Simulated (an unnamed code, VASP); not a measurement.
# Cross-check of Ca3Al2Si3O12 (glassy Ca3Al2Si3O12) between VASP and the unnamed code

Wanted: the spread between two codes on one cell, functional and k mesh. Of the first pair: The structure shown is the start of the unnamed-code relaxation below; VASP solves that cell, so the two are compared at the walk's first step.

Program: the unnamed code. Level of theory: plane waves, with VASP 6.6.1 beside it; PBE. Results are calculated unless marked as measured.

**1. The starting structure**

The cell holds 120 atoms: 12 Al, 18 Ca, 72 O and 18 Si. Its edges and angles: a = 11.667 Å, b = 11.667 Å, c = 11.667 Å, α = 90.0°, β = 90.0°, γ = 90.0°. As first built, before any earlier steps moved the atoms or strained the cell (in the runner's words): 120 atoms (12 Al, 18 Ca, 72 O, 18 Si) placed at random at 2.84 g/cm^3, melted at 4500 K for 20 ps at fixed volume with the Morse and Coulomb pair potential with partial charges (Pedone, Malavasi, Menziani, Cormack and Segre, J. Phys. Chem. B 110, 11780 (2006)). Quenched from 4500 K to 300 K at 10 K/ps and fixed volume, held 20 ps at zero pressure.

**2. The unnamed code: relaxation, PBE**

The unnamed code runs on its default PAW (the set named soft_2) files.

The two programs are compared at the cell with which this relaxation starts, whose forces are those of its first step.

input.yaml

```yaml
crystal:
  lattice:
    - [11.66705, 0.0, 0.0]
    - [0.0, 11.66705, 0.0]
    - [0.0, 0.0, 11.66705]
  atoms:
    - { symbol: Al, position: [0.1587, 0.84499, 0.67821] }
    - { symbol: Al, position: [0.41317, 0.87024, 0.32129] }
    - { symbol: Al, position: [0.01768, 0.9463, 0.88815] }
    - { symbol: Al, position: [0.609, 0.30006, 0.50296] }
    - { symbol: Al, position: [0.78102, 0.18942, 0.91187] }
    - { symbol: Al, position: [0.17157, 0.37637, 0.09486] }
    - { symbol: Al, position: [0.81923, 0.55368, 0.71414] }
    - { symbol: Al, position: [0.25074, 0.65532, 0.22483] }
    - { symbol: Al, position: [0.64338, 0.39849, 0.03091] }
    - { symbol: Al, position: [0.51158, 0.48332, 0.41166] }
    - { symbol: Al, position: [0.61205, 0.68845, 0.72207] }
    - { symbol: Al, position: [0.9646, 0.29413, 0.25468] }
    - { symbol: Ca, position: [0.27867, 0.65801, 0.49569] }
    - { symbol: Ca, position: [0.57596, 0.9823, 0.92452] }
    - { symbol: Ca, position: [0.31394, 0.9894, 0.81873] }
    - { symbol: Ca, position: [0.46975, 0.71634, 0.0429] }
    - { symbol: Ca, position: [0.02796, 0.43064, 0.61342] }
    - { symbol: Ca, position: [0.80718, 0.98284, 0.69285] }
    - { symbol: Ca, position: [0.31927, 0.2985, 0.62489] }
    - { symbol: Ca, position: [0.32442, 0.22886, 0.90081] }
    - { symbol: Ca, position: [0.83859, 0.98461, 0.1228] }
    - { symbol: Ca, position: [0.93005, 0.91926, 0.38445] }
    - { symbol: Ca, position: [0.97024, 0.4247, 0.9035] }
    - { symbol: Ca, position: [0.07124, 0.68713, 0.9299] }
    - { symbol: Ca, position: [0.01244, 0.59813, 0.24273] }
    - { symbol: Ca, position: [0.68742, 0.00833, 0.4049] }
    - { symbol: Ca, position: [0.53703, 0.41519, 0.79045] }
    - { symbol: Ca, position: [0.15693, 0.1247, 0.31114] }
    - { symbol: Ca, position: [0.83092, 0.51562, 0.4051] }
    - { symbol: Ca, position: [0.39264, 0.23436, 0.33542] }
[... 84 atom lines left out ...]
    - { symbol: Si, position: [0.95657, 0.72262, 0.5445] }
    - { symbol: Si, position: [0.07644, 0.16477, 0.72386] }
    - { symbol: Si, position: [0.35097, 0.01048, 0.11448] }
    - { symbol: Si, position: [0.5818, 0.72743, 0.46621] }
    - { symbol: Si, position: [0.41412, 0.46737, 0.13731] }
    - { symbol: Si, position: [0.71608, 0.73594, 0.25634] }
kpoints:
  mp_grid: { grid: [1, 1, 1] }
hamiltonian:
  xc: pbe
scf:
  occupations: { method: fixed }
output:
  forces: true
relax:
  f_tol: 0.05
  max_steps: 200
  cell: {}
```

On the command line:

```console
> dft run input.yaml --threads 4 --pin off --max-ram 8192MiB --backend cpu --events-out ev --progress --plain --runs-dir out
```

Numbers of over 12 decimals in the logs are rounded to 6 here.

What it wrote:

```text
Engine: dft, aarch64-unknown-linux-gnu
Pseudopotentials: kind: paw
Pseudopotential: Al, paw, valence charge 3, recommended cutoff 420 eV (normal), Al.paw
Pseudopotential: Ca, paw, valence charge 10, recommended cutoff 420 eV (normal), Ca.paw
Pseudopotential: O, paw, valence charge 6, recommended cutoff 420 eV (normal), O.paw
Pseudopotential: Si, paw, valence charge 4, recommended cutoff 420 eV (normal), Si.paw
Functional definition: PBE
  parameter kappa = 0.804
  parameter beta = 0.066725
  exchange = pbe_x(kappa = kappa, mu = beta*pi^2/3)
  correlation = pbe_c(beta = beta)
Crystal: 120 atoms, lattice volume = 1588.119 Å³
Basis set: ecut = 420 eV, 31103 PW (Γ), exchange–correlation on 160×160×160 points (8 copies of the dense FFT grid, shifted against one another)
Bands: 480, of which v1, the nominal top of the filled ones, is band 360 counted from 1 (359 counted from 0)
Symmetry: 1 space group operations
Space group: P1 (ITA 1), of the structure as read, at distance tolerance 1.2e-4 Å
k-points: 1
Non-local potential: Al, projectors of the file, l = 0: 2, l = 1: 2, l = 2: 1
Non-local potential: Ca, projectors of the file, l = 0: 3, l = 1: 2, l = 2: 2
Non-local potential: O, projectors of the file, l = 0: 2, l = 1: 2, l = 2: 1
Non-local potential: Si, projectors of the file, l = 0: 2, l = 1: 2, l = 2: 2
PAW form: soft (Blöchl's): semilocal exchange-correlation on the pseudo side does not see the compensation charge
PAW one-centre angular grid: Al, 110 points (default); XC on 64 Gauss nodes
PAW one-centre angular grid: Ca, 110 points (default); XC on 64 Gauss nodes
PAW one-centre angular grid: O, 110 points (default); XC on 64 Gauss nodes
PAW one-centre angular grid: Si, 110 points (default); XC on 64 Gauss nodes
Initial density: superposition of atomic densities (neutral atoms: chi_scale 0, normalization atom), corrected by the library's trained network
Initial wavefunctions: pseudopotential atomic-orbital guess
Functional: x = pbe(κ = 0.804, μ = 0.219515), c = pbe(β = 0.066725)
SCF iter   1: F=—  HF=-91612.448718 eV  |F-HF|=—  |Δ(HF+E_count)|=         —  Δρ=2.03e-3  dr2=8.66e-2  ethr=1.77e-3  ⟨swp⟩=8.0  Hψ=1603  notcnv=0  defer=118
preconditioner: auto → Resta (q_TF=auto, 2.391 Å⁻¹)  ε∞=3.2  [insulator: Δε(μ)=3.168 eV  Ē_g=16.298 eV  n_scr=364 (ndim 8)  ℏωp=24.4 eV  f_vac=0.076  ε∞_Penn≈3.2]
SCF iter   2: F=—  HF=-91612.463394 eV  |F-HF|=—  |Δ(HF+E_count)|=   1.47e-2  Δρ=1.06e-3  dr2=1.98e-2  ethr=1.20e-5  ⟨swp⟩=4.0  Hψ=828  notcnv=0  defer=118
SCF iter   3: F=—  HF=-91612.467114 eV  |F-HF|=—  |Δ(HF+E_count)|=   3.72e-3  Δρ=4.67e-4  dr2=5.45e-3  ethr=2.75e-6  ⟨swp⟩=3.0  Hψ=598  notcnv=0  defer=110
automatic band count: iteration 3 solves 472 bands in place of 480: the levels show a gap, and the empty bands left out lie too high to hold charge; the band table lists the bands solved (type scf.n_extra_bands for more)
SCF iter   4: F=—  HF=-91612.467433 eV  |F-HF|=—  |Δ(HF+E_count)|=   3.19e-4  Δρ=1.51e-4  dr2=4.03e-4  ethr=7.57e-7  ⟨swp⟩=3.0  Hψ=599  notcnv=0  defer=110
SCF iter   5: F=—  HF=-91612.467491 eV  |F-HF|=—  |Δ(HF+E_count)|=   5.76e-5  Δρ=8.32e-5  dr2=1.01e-4  ethr=5.59e-8  ⟨swp⟩=2.0  Hψ=599  notcnv=0  defer=110
SCF iter   6: F=—  HF=-91612.467530 eV  |F-HF|=—  |Δ(HF+E_count)|=   3.89e-5  Δρ=2.97e-5  dr2=1.26e-5  ethr=1.40e-8  ⟨swp⟩=2.0  Hψ=653  notcnv=0  defer=110
SCF iter   7: F=—  HF=-91612.467573 eV  |F-HF|=—  |Δ(HF+E_count)|=   4.32e-5  Δρ=1.10e-5  dr2=1.75e-6  ethr=1.75e-9  ⟨swp⟩=2.0  Hψ=831  notcnv=0  defer=110
SCF iter   8: F=—  HF=-91612.467575 eV  |F-HF|=—  |Δ(HF+E_count)|=   1.83e-6  Δρ=7.67e-6  dr2=7.93e-7  ethr=2.43e-10  ⟨swp⟩=2.0  Hψ=653  notcnv=0  defer=110
SCF iter   9: F=-91612.467575 eV  HF=-91612.467575 eV  |F-HF|=3.02e-8  |Δ(HF+E_count)|=   1.47e-8  Δρ=1.81e-6  dr2=5.00e-8  ethr=1.39e-11  ⟨swp⟩=3.0  Hψ=1503  notcnv=0
SCF 1 converged in 9 iterations: F = -91612.467575 eV  dr2 = 5.00e-8
  greatest PAW one-centre occupation: 0.995 electrons in one spin orbital (limit 2), on the Ca atom at site 24 (counted from 0), in its partial waves of l = 0
relax step   1: F+E_penalty+E_count = -91612.46757473 eV  Δ(F+E_penalty+E_count) = +0.000e0 eV  max|allowed force component| = 7.821e0 eV/Å  Δτ_max = 0.0000 Å  P = +5.828 GPa  Ω = 1588.119 Å³  (9 SCF iters, dr2 threshold 1.00e-7 eV, accepted)
Crystal: 120 atoms, lattice volume = 1580.808 Å³
Basis set: ecut = 420 eV, 30983 PW (Γ), exchange–correlation on 160×160×160 points (8 copies of the dense FFT grid, shifted against one another)
Initial density: handed on by an earlier stage of this run
Initial wavefunctions: those handed on with the density
iter 1 solved again at ethr=3.06e-4 eV; its pass at ethr=3.10e-3 eV (dr2=2.21e0 eV) is discarded
SCF iter   1: F=—  HF=-91620.375777 eV  |F-HF|=—  |Δ(HF+E_count)|=         —  Δρ=1.10e-2  dr2=2.21e0  ethr=3.06e-4  ⟨swp⟩=1.0  Hψ=1972  notcnv=0  defer=108
[...]
- { symbol: Ca, position: [0.568788, 0.976083, 0.907745] }
    - { symbol: Ca, position: [0.296216, 0.971111, 0.816301] }
    - { symbol: Ca, position: [0.474087, 0.726175, 0.053228] }
    - { symbol: Ca, position: [0.037528, 0.435104, 0.618430] }
    - { symbol: Ca, position: [0.831346, 0.991792, 0.696014] }
    - { symbol: Ca, position: [0.306364, 0.302464, 0.625656] }
    - { symbol: Ca, position: [0.315788, 0.240545, 0.913810] }
    - { symbol: Ca, position: [0.823628, 0.991159, 0.111267] }
    - { symbol: Ca, position: [0.932725, 0.895540, 0.388620] }
    - { symbol: Ca, position: [0.985534, 0.403769, 0.906080] }
    - { symbol: Ca, position: [0.067411, 0.683091, 0.909401] }
    - { symbol: Ca, position: [0.015347, 0.596564, 0.228311] }
    - { symbol: Ca, position: [0.668963, 0.040361, 0.399786] }
    - { symbol: Ca, position: [0.554676, 0.403762, 0.778295] }
    - { symbol: Ca, position: [0.147614, 0.115618, 0.300734] }
    - { symbol: Ca, position: [0.809168, 0.518769, 0.399153] }
    - { symbol: Ca, position: [0.386717, 0.239964, 0.337858] }
    - { symbol: O, position: [0.314173, 0.363900, 0.102483] }
    - { symbol: O, position: [0.672997, 0.786488, 0.824679] }
    - { symbol: O, position: [0.325217, 0.756263, 0.337071] }
    - { symbol: O, position: [0.468704, 0.640289, 0.748736] }
    - { symbol: O, position: [0.268941, 0.155756, 0.494241] }
    - { symbol: O, position: [0.456520, 0.361463, 0.499879] }
    - { symbol: O, position: [0.392676, 0.026513, 0.639720] }
    - { symbol: O, position: [0.872606, 0.666121, 0.814468] }
    - { symbol: O, position: [0.811495, 0.640698, 0.204851] }
    - { symbol: O, position: [0.593564, 0.038900, 0.737606] }
    - { symbol: O, position: [0.067797, 0.927927, 0.245189] }
    - { symbol: O, position: [0.202037, 0.936001, 0.567412] }
    - { symbol: O, position: [0.782817, 0.868064, 0.270941] }
    - { symbol: O, position: [0.416929, 0.823546, 0.881495] }
    - { symbol: O, position: [0.285751, 0.635959, 0.880200] }
    - { symbol: O, position: [-0.00624566, 0.047555, 1.014562] }
    - { symbol: O, position: [0.208827, 0.319659, 0.320302] }
    - { symbol: O, position: [0.227050, 0.933128, 0.073514] }
    - { symbol: O, position: [0.024180, 0.429246, 0.399610] }
    - { symbol: O, position: [0.732925, 0.517604, 0.016295] }
    - { symbol: O, position: [0.558412, 0.150514, 0.541710] }
    - { symbol: O, position: [0.955256, 0.692596, 0.397562] }
    - { symbol: O, position: [0.659509, 0.306719, 0.151369] }
    - { symbol: O, position: [0.661813, 0.311005, 0.911551] }
[...]
- { symbol: O, position: [0.164463, 0.479591, 0.981780] }
    - { symbol: O, position: [0.316132, 0.113469, 0.198382] }
    - { symbol: O, position: [0.097532, 0.704386, 0.580520] }
    - { symbol: O, position: [0.390420, 0.056573, 0.981120] }
    - { symbol: O, position: [0.627638, 0.232581, 0.362246] }
    - { symbol: O, position: [0.995922, 0.197069, 0.391867] }
    - { symbol: O, position: [0.112977, 0.529972, 0.779414] }
    - { symbol: O, position: [0.872271, 0.889776, 0.858125] }
    - { symbol: Si, position: [0.117312, 0.862734, 0.130218] }
    - { symbol: Si, position: [0.507890, 0.114628, 0.668095] }
    - { symbol: Si, position: [0.820591, 0.615940, 0.060625] }
    - { symbol: Si, position: [0.938551, 0.163880, 0.511986] }
    - { symbol: Si, position: [0.224595, 0.503849, 0.855468] }
    - { symbol: Si, position: [0.367365, 0.718038, 0.797080] }
    - { symbol: Si, position: [0.799975, 0.300489, 0.684525] }
    - { symbol: Si, position: [0.304103, 0.026322, 0.526975] }
    - { symbol: Si, position: [0.164142, 0.433247, 0.388126] }
    - { symbol: Si, position: [0.800354, 0.770813, 0.873634] }
    - { symbol: Si, position: [0.722434, 0.250504, 0.257220] }
    - { symbol: Si, position: [0.00247001, 0.184295, 0.044076] }
    - { symbol: Si, position: [0.963802, 0.706856, 0.538378] }
    - { symbol: Si, position: [0.080337, 0.156999, 0.732627] }
    - { symbol: Si, position: [0.344134, 0.010062, 0.107560] }
    - { symbol: Si, position: [0.578521, 0.732534, 0.456118] }
    - { symbol: Si, position: [0.411237, 0.461621, 0.142287] }
    - { symbol: Si, position: [0.718066, 0.742758, 0.250933] }
```

Run time: 5.3 min. Hardware: 4 threads of Arm Neoverse V2, shared host; peak memory 2.1 GiB.

In the SCF lines HF is the Harris–Foulkes energy and dr2 the Hartree energy of the density residual, in eV; the loop may stop once dr2 is under the threshold and the program's other checks hold. Hψ counts applications of the Hamiltonian.

**3. VASP: single point, PBE, start cell, pair 1**

The same cell, functional and mesh now go to VASP, with its own data sets.

Lines of VASP's logs that name or quote its potential files are left out.

INCAR

```
SYSTEM = Ca3Al2Si3O12
PREC = Accurate
ENCUT = 520
EDIFF = 1E-06
NELM = 120
ISMEAR = 0
SIGMA = 0.01
LREAL = Auto
ALGO = Normal
GGA = PE
NBANDS = 448
LORBIT = 11
LWAVE = .FALSE.
LCHARG = .FALSE.
ISIF = 2
LASPH = .TRUE.
GGA_COMPAT = .FALSE.
EFERMI = MIDGAP
NCORE = 4
```

POSCAR

```
Ca3Al2Si3O12
1.0
   11.6670500000      0.0000000000      0.0000000000
    0.0000000000     11.6670500000      0.0000000000
    0.0000000000      0.0000000000     11.6670500000
Al Ca O Si
12 18 72 18
Direct
    0.1587033569      0.8449865219      0.6782091446
    0.4131721386      0.8702371208      0.3212894433
    0.0176822762      0.9462974788      0.8881508179
    0.6089971330      0.3000587124      0.5029634741
    0.7810200522      0.1894223476      0.9118671815
    0.1715686485      0.3763676336      0.0948568833
    0.8192302253      0.5536789505      0.7141393926
    0.2507403328      0.6553241822      0.2248297556
    0.6433760034      0.3984897639      0.0309075559
    0.5115774767      0.4833184053      0.4116636168
    0.6120484613      0.6884516652      0.7220677035
    0.9645968775      0.2941274787      0.2546830604
    0.2786737007      0.6580069512      0.4956865703
    0.5759639326      0.9822962960      0.9245181944
    0.3139439704      0.9894017768      0.8187330988
    0.4697502796      0.7163421773      0.0428985905
    0.0279590813      0.4306401361      0.6134198448
    0.8071791927      0.9828362782      0.6928486635
    0.3192666527      0.2984987636      0.6248880394
    0.3244179120      0.2288581947      0.9008104019
    0.8385924462      0.9846105057      0.1227988223
    0.9300465842      0.9192640813      0.3844502252
    0.9702366922      0.4247003313      0.9035017421
    0.0712433734      0.6871317085      0.9299008747
    0.0124367342      0.5981289186      0.2427263104
    0.6874231275      0.0083311548      0.4049009818
    0.5370337832      0.4151863582      0.7904483138
    0.1569291295      0.1247016169      0.3111412054
    0.8309212697      0.5156230581      0.4050981182
    0.3926442417      0.2343608710      0.3354232647
[... 84 atom lines left out ...]
    0.9565742840      0.7226162569      0.5444992522
    0.0764374885      0.1647717289      0.7238590732
    0.3509713252      0.0104825127      0.1144762386
    0.5818008837      0.7274332415      0.4662103959
    0.4141235359      0.4673675008      0.1373097741
    0.7160764718      0.7359358193      0.2563372918
```

KPOINTS

```
Automatic mesh
0
Gamma
1 1 1
0 0 0
```

PAW data sets: Al, Ca_sv, O and Si (PBE family, release 64).

On the command line:

```console
> mpirun -np 16 vasp_gam
```

What it wrote:

```text
[banner, memory and clock lines left out]
running   16 mpi-ranks, on    1 nodes
[...]
LDA part: xc-table for (Slater+PW92), standard interpolation
 POSCAR, INCAR and KPOINTS ok, starting setup
[...]
entering main loop
       N       E                     dE             d eps       ncg     rms          rms(c)
DAV:   1     0.878446714404E+04    0.87845E+04   -0.42019E+05   896   0.165E+03
DAV:   2    -0.321834788867E+02   -0.88167E+04   -0.84975E+04  1080   0.461E+02
DAV:   3    -0.962447301566E+03   -0.93026E+03   -0.92458E+03  1056   0.161E+02
DAV:   4    -0.100143041060E+04   -0.38983E+02   -0.38787E+02  1120   0.307E+01
[...]
DAV:  19    -0.872933799099E+03    0.22839E-05   -0.13101E-05  1008   0.902E-03    0.410E-03
DAV:  20    -0.872933800122E+03   -0.10236E-05   -0.58507E-06   992   0.432E-03    0.326E-03
DAV:  21    -0.872933800274E+03   -0.15150E-06   -0.12360E-06   600   0.205E-03
   1 F= -.87293380E+03 E0= -.87293380E+03  d E =0.000000E+00
```

Parts of OUTCAR (step 3):

```text
  Total       73.6300769     58.7831392     48.5734070    -16.1612789     -3.9635945      9.1778717
  in kB       74.2818411     59.3034802     49.0033727    -16.3043365     -3.9986797      9.2591130
  external PRESSURE =      60.8628980 kB  Pullay stress =       0.0000000 kB

 POSITION                                       TOTAL-FORCE (eV/Angst)
 -----------------------------------------------------------------------------------
      1.85160      9.85850      7.91270        -0.798003     -1.157231     -0.794781
[...]
5.38780      2.43900      8.67910        -1.017699      1.398039      1.043540
      8.58270      0.74190     11.25390        -0.228165     -1.766763      0.823758
      9.41790      2.27510      8.85030        -0.098315     -1.643186      1.492832
      7.18950      8.84850      6.96080         0.475465      1.360226     -1.388257
     10.37520      9.68770      6.70260        -2.473644      4.626143      0.418708
     10.44400      7.12850      6.96590        -0.618976     -3.403899     -0.128067
      2.44270      1.74940      8.89320         2.052655     -0.554350      0.113895
      9.97960      0.85290      5.85790        -2.181582     -3.280381     -0.412182
      7.90890      6.50750      8.29620        -2.359923     -0.709479      0.390432
     11.57360      1.89270      1.94710        -0.191500      0.311021      1.424584
     10.05860      3.32950      6.54660        -0.749210      2.035307      0.259681
      8.09910      8.09670      4.50350         0.817510     -1.283258      1.783927
[...]
-----------------------------------------------------------------------------------
    total drift:                               -0.008279     -0.006383      0.009443

  FREE ENERGIE OF THE ION-ELECTRON SYSTEM (eV)
  ---------------------------------------------------
  free  energy   TOTEN  =      -872.9338002740 eV

  energy  without entropy=     -872.9338002740  energy(sigma->0) =     -872.93380027

[... 3 further parts left out ...]
[key lines of the parts left out:]
E-fermi :   4.5225
```

The run ends at a pressure of 6.09 GPa, with forces up to 8.5 eV/Å.

**4. Side by side**

Known differences besides the potentials themselves: fixed occupations in the unnamed code, narrow Gaussian smearing in VASP; the cutoff is 420 eV in the unnamed code and 520 eV in VASP (PREC = Accurate, projectors in real space). Total energies have different zeros and are not compared.

Forces on 9 of the 120 atoms, those with the largest forces and the largest differences (eV/Å; atoms numbered as in POSCAR):

```csv
atom,"unnamed code x, y, z","VASP x, y, z"
O43,"1.814, 3.879, 0.374","1.829, 3.918, 0.379"
O62,"2.953, 1.282, 7.821","2.973, 1.285, 7.847"
O63,"-1.818, -0.560, -2.981","-1.879, -0.540, -3.044"
O68,"2.944, -2.847, -1.620","3.001, -2.886, -1.644"
O76,"-2.428, 4.558, 0.386","-2.474, 4.626, 0.419"
O96,"-1.163, 4.150, 3.721","-1.173, 4.196, 3.750"
O101,"-2.840, 0.219, -1.108","-2.895, 0.248, -1.170"
Si109,"0.129, -3.542, -2.706","0.152, -3.520, -2.732"
Si111,"-5.002, -1.905, -6.324","-5.015, -1.868, -6.313"
```

The forces differ by 27 meV/Å r.m.s., which is 1.8 % of the r.m.s. force of 1.530 eV/Å (both taken over all components).

**5. The unnamed code: relaxation, PBE**

This run makes the geometry at which the two programs are then compared. The cell compared in this pair holds 1598.65 Å³, against 1588.12 Å³ for the pair before.

The structure compared here is the end of the unnamed-code relaxation.

This is the run of step 2 again, met here at its other cell.

(Continued in part 2 of 2.)

[Lines on the potential files, build, host, timing and source positions are cut from VASP's logs without a mark.]

[Logs are printed without paths, hosts, clocks, repeated set-up lines and the standing remarks that a program may print on its own settings, such as how far it seeks lower states.]

[Hosts, paths, dates, database ids (printed as entryN), source tags and the programs' standing remarks are cut or masked in the printed files.]

[VASP runs that did not converge can be left out without a line of their own.]
